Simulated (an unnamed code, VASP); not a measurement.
# Cross-check of NiTe between VASP and the unnamed code

Wanted: the spread between two codes on one cell, functional and k mesh.

Calculated with the unnamed code; plane waves, with VASP 6.6.1 beside it; single point at PBEsol.

### 1. The starting structure

The structure is hexagonal, space group P6_3/mmc (No. 194). Conventional cell: a = 3.980 Å, b = 3.980 Å, c = 5.380 Å, α = 90.00°, β = 90.00°, γ = 120.00°. Te has 6 Ni at 2.66 Å nearest. Nearest to Ni lie 6 Te at 2.66 Å and 2 Ni at 2.69 Å. Farther neighbours and most contacts between anions are not listed.

### 2. VASP: single point, PBEsol

With cell and atoms fixed, the geometry can't cause a difference; cores, projectors, grids and the points listed under the comparison can.

Lines of VASP's logs that name or quote its potential files are left out.

Input file INCAR:

```
SYSTEM = NiTe
PREC = Accurate
ENCUT = 400
EDIFF = 1E-05
NELM = 100
ISMEAR = 0
SIGMA = 0.05
LREAL = .FALSE.
ALGO = Normal
GGA = PS
NBANDS = 26
ISPIN = 2
MAGMOM = 0 0 1 1
LASPH = .TRUE.
LMAXMIX = 4
LORBIT = 11
LWAVE = .FALSE.
LCHARG = .FALSE.
KPAR = 4
```

Input file POSCAR:

```
NiTe
1.0
    3.9800000000      0.0000000000      0.0000000000
   -1.9900000000      3.4467811071      0.0000000000
    0.0000000000      0.0000000000      5.3800000000
Te Ni
2 2
Direct
    0.6666666667      0.3333333333      0.7500000000
    0.3333333333      0.6666666667      0.2500000000
    0.0000000000      0.0000000000      0.5000000000
    0.0000000000      0.0000000000      0.0000000000
```

Input file KPOINTS:

```
Automatic mesh
0
Gamma
6 6 4
0 0 0
```

Potentials, in the order of the species: Te and Ni (PBE family, release 64).

The run is started by

```console
mpirun -np 4 vasp_std
```

Numbers of over 12 decimals in the logs are rounded to 6 here.

The program printed:

```text
[banner, memory and clock lines left out]
running    4 mpi-ranks, on    1 nodes
 distrk:  each k-point on    1 cores,    4 groups
 distr:  one band on    1 cores,    1 groups

 POSCAR found type information on POSCAR TeNi
 POSCAR found :  2 types and       4 ions
|                                                                             |
|               ----> ADVICE to this user running VASP <----                  |
|                                                                             |
|     You enforced a specific xc type in the INCAR file but a different       |
|     [... a line on the potential file left out ...]
|     I HOPE YOU KNOW WHAT YOU ARE DOING!                                     |
|                                                                             |

 LDA part: xc-table for (Slater+PW92), standard interpolation
 POSCAR, INCAR and KPOINTS ok, starting setup
 FFT: planning ... GRIDC
 FFT: planning ... GRID_SOFT
 FFT: planning ... GRID
 WAVECAR not read
 entering main loop
       N       E                     dE             d eps       ncg     rms          rms(c)
DAV:   1     0.168957110374E+03    0.16896E+03   -0.11099E+04  2184   0.104E+03
DAV:   2    -0.100231031099E+02   -0.17898E+03   -0.16672E+03  2238   0.245E+02
DAV:   3    -0.209978909506E+02   -0.10975E+02   -0.10581E+02  2742   0.723E+01
DAV:   4    -0.212817023760E+02   -0.28381E+00   -0.28333E+00  2716   0.109E+01
DAV:   5    -0.212890183521E+02   -0.73160E-02   -0.73153E-02  2712   0.176E+00    0.178E+01
DAV:   6    -0.237547839503E+02   -0.24658E+01   -0.18647E+01  2362   0.742E+01    0.188E+01
DAV:   7    -0.201964721740E+02    0.35583E+01   -0.83523E+00  2602   0.589E+01    0.528E+00
DAV:   8    -0.202268425231E+02   -0.30370E-01   -0.66591E-01  2420   0.465E+00    0.272E+00
DAV:   9    -0.201961739560E+02    0.30669E-01   -0.71203E-02  2696   0.426E+00    0.140E+00
DAV:  10    -0.201957977125E+02    0.37624E-03   -0.38392E-03  2438   0.385E-01    0.912E-01
DAV:  11    -0.201952114086E+02    0.58630E-03   -0.11988E-03  2300   0.242E-01    0.222E-01
DAV:  12    -0.201948905712E+02    0.32084E-03   -0.80611E-04  3040   0.482E-01    0.897E-02
DAV:  13    -0.201948999678E+02   -0.93965E-05   -0.13306E-04  2286   0.671E-02    0.874E-02
DAV:  14    -0.201948977880E+02    0.21798E-05   -0.19635E-06  1162   0.134E-02
   1 F= -.20194898E+02 E0= -.20191578E+02  d E =-.663903E-02  mag=    -0.0110
```

From OUTCAR (step 2):

```text
ion  position               nearest neighbor table
   1  0.667  0.333  0.750-   3 2.66   4 2.66   3 2.66   4 2.66   3 2.66   4 2.66   2 3.54   2 3.54
                             2 3.54   2 3.54   2 3.54   2 3.54
   2  0.333  0.667  0.250-   3 2.66   4 2.66   3 2.66   4 2.66   3 2.66   4 2.66   1 3.54   1 3.54
                             1 3.54   1 3.54   1 3.54   1 3.54
   3  0.000  0.000  0.500-   1 2.66   2 2.66   1 2.66   2 2.66   1 2.66   2 2.66   4 2.69   4 2.69

  LATTYP: Found a hexagonal cell.
 ALAT       =     3.9800000000
 C/A-ratio  =     1.3517587940

 Subroutine GETGRP returns: Found 24 space group operations
 (whereof 12 operations were pure point group operations)

The static configuration has the point symmetry D_3d.
 The point group associated with its full space group is D_6h.

 Found     21 irreducible k-points:

   k-points           NKPTS =     21   k-points in BZ     NKDIM =     21   number of bands    NBANDS=     26

   dimension x,y,z NGX =    28 NGY =   28 NGZ =   36
   dimension x,y,z NGXF=    56 NGYF=   56 NGZF=   72

   ENCUT  =  400.0 eV  29.40 Ry    5.42 a.u.   6.49  6.49  8.77*2*pi/ulx,y,z

   NELECT =      32.0000    total number of electrons

 k-points in reciprocal lattice and weights: Automatic mesh
   0.00000000  0.00000000  0.00000000       0.007
   0.16666667  0.00000000  0.00000000       0.042
   0.33333333  0.00000000  0.00000000       0.042
   0.50000000  0.00000000  0.00000000       0.021
   0.16666667  0.16666667  0.00000000       0.042
   0.33333333  0.16666667  0.00000000       0.083
   0.33333333  0.33333333  0.00000000       0.014
   0.00000000  0.00000000  0.25000000       0.014
   0.16666667  0.00000000  0.25000000       0.083
[...]
0.33333333  0.16666667  0.50000000       0.083
   0.33333333  0.33333333  0.50000000       0.014

 average (electrostatic) potential at core
       1 -85.6578       2 -85.6578       3 -81.7455       4 -81.7455

 E-fermi :   9.2822

 spin component 1
 k-point     1 :       0.0000    0.0000    0.0000
  band No.  band energies     occupation
    ...
     11       8.0388      1.00000
     12       8.0388      1.00000
     13       8.3873      1.00000
     14       8.3873      1.00000
     15       9.0588      1.00000
     16      10.6166      0.00000
     17      10.6831      0.00000
     18      10.6831      0.00000
     19      11.5258      0.00000
     20      12.8182      0.00000
    ...

 k-point     2 :       0.1667    0.0000    0.0000
  band No.  band energies     occupation
    ...
     11       7.6651      1.00000
     12       8.0133      1.00000
     13       8.0406      1.00000
     14       8.1220      1.00000
     15       8.9570      1.00000
     16       9.6668      0.00000
     17      10.5918      0.00000
     18      10.9162      0.00000
     19      12.8337      0.00000
     20      13.8252      0.00000
    ...

 k-point     3 :       0.3333    0.0000    0.0000
  band No.  band energies     occupation
    ...
     12       7.6645      1.00000
     13       7.9730      1.00000
     14       8.0481      1.00000
     15       8.4228      1.00000
     16       8.7155      1.00000
     17      10.0195      0.00000
     18      11.2701      0.00000
     19      12.4211      0.00000
     20      13.7580      0.00000
     21      13.8025      0.00000
    ...

 k-point     4 :       0.5000    0.0000    0.0000
  band No.  band energies     occupation
    ...
     12       7.5981      1.00000
     13       7.7939      1.00000
     14       7.9723      1.00000
     15       8.0553      1.00000
     16       8.3983      1.00000
     17       9.7652      0.00000
     18      11.4067      0.00000
     19      12.2740      0.00000
     20      13.3170      0.00000
     21      13.6996      0.00000
    ...

 k-point     5 :       0.1667    0.1667    0.0000
  band No.  band energies     occupation
    ...
     11       7.5016      1.00000
     12       7.8753      1.00000
     13       7.9900      1.00000
     14       8.0386      1.00000
     15       8.7235      1.00000
     16       9.7445      0.00000
     17       9.8676      0.00000
     18      10.1498      0.00000
     19      12.8571      0.00000
     20      13.6939      0.00000
    ...

 k-point     6 :       0.3333    0.1667    0.0000
  band No.  band energies     occupation
    ...
     12       7.6690      1.00000
     13       7.9660      1.00000
     14       8.0375      1.00000
     15       8.0764      1.00000
     16       8.7988      1.00000
     17       9.4285      0.00002
     18       9.9676      0.00000
     19      11.9281      0.00000
     20      13.3372      0.00000
     21      15.3641      0.00000
    ...

  Total       -1.4497078     -1.4497078     -2.9169812     -0.0000000      0.0000000      0.0000000
  in kB      -31.4711066    -31.4711066    -63.3235362     -0.0000000      0.0000000      0.0000000
  external PRESSURE =     -42.0885831 kB  Pullay stress =       0.0000000 kB

  energy-cutoff  :      400.00
  volume of cell :       73.80
      direct lattice vectors                 reciprocal lattice vectors
     3.980000000  0.000000000  0.000000000     0.251256281  0.145062882  0.000000000
    -1.990000000  3.446781107  0.000000000     0.000000000  0.290125763  0.000000000
     0.000000000  0.000000000  5.380000000     0.000000000  0.000000000  0.185873606

 POSITION                                       TOTAL-FORCE (eV/Angst)
 -----------------------------------------------------------------------------------
      1.99000      1.14893      4.03500        -0.000000      0.000000      0.000000
     -0.00000      2.29785      1.34500         0.000000     -0.000000      0.000000
      0.00000      0.00000      2.69000         0.000000      0.000000      0.000000
      0.00000      0.00000      0.00000         0.000000      0.000000      0.000000
 -----------------------------------------------------------------------------------
    total drift:                                0.000000     -0.000000      0.000000

  FREE ENERGIE OF THE ION-ELECTRON SYSTEM (eV)
  ---------------------------------------------------
  free  energy   TOTEN  =       -20.1948977880 eV

  energy  without entropy=      -20.1882587533  energy(sigma->0) =      -20.19157827

 total charge
# of ion       s       p       d       tot
------------------------------------------
    1        1.384   1.870   0.089   3.342
    2        1.384   1.870   0.089   3.342
    3        0.397   0.412   8.456   9.265
    4        0.397   0.412   8.456   9.265
--------------------------------------------------
tot          3.562   4.564  17.089  25.215

 magnetization (x)
# of ion       s       p       d       tot
------------------------------------------
    1       -0.000  -0.001  -0.000  -0.001
    2       -0.000  -0.001  -0.000  -0.001
    3       -0.000  -0.000  -0.006  -0.006
    4       -0.000  -0.000  -0.006  -0.006
--------------------------------------------------
tot         -0.001  -0.002  -0.011  -0.015

[... 6 further parts left out ...]
```

The moments of VASP's start collapse, so its state is non-magnetic. The k-mesh is coarse for a metal.

(Continued in part 2 of 2.)

[Lines on the potential files, build, host, timing and source positions are cut from VASP's logs without a mark.]

[Logs are printed without paths, hosts, clocks, repeated set-up lines and the standing remarks that a program may print on its own settings, such as how far it seeks lower states.]

[Hosts, paths, dates, database ids (printed as entryN), source tags and the programs' standing remarks are cut or masked in the printed files.]
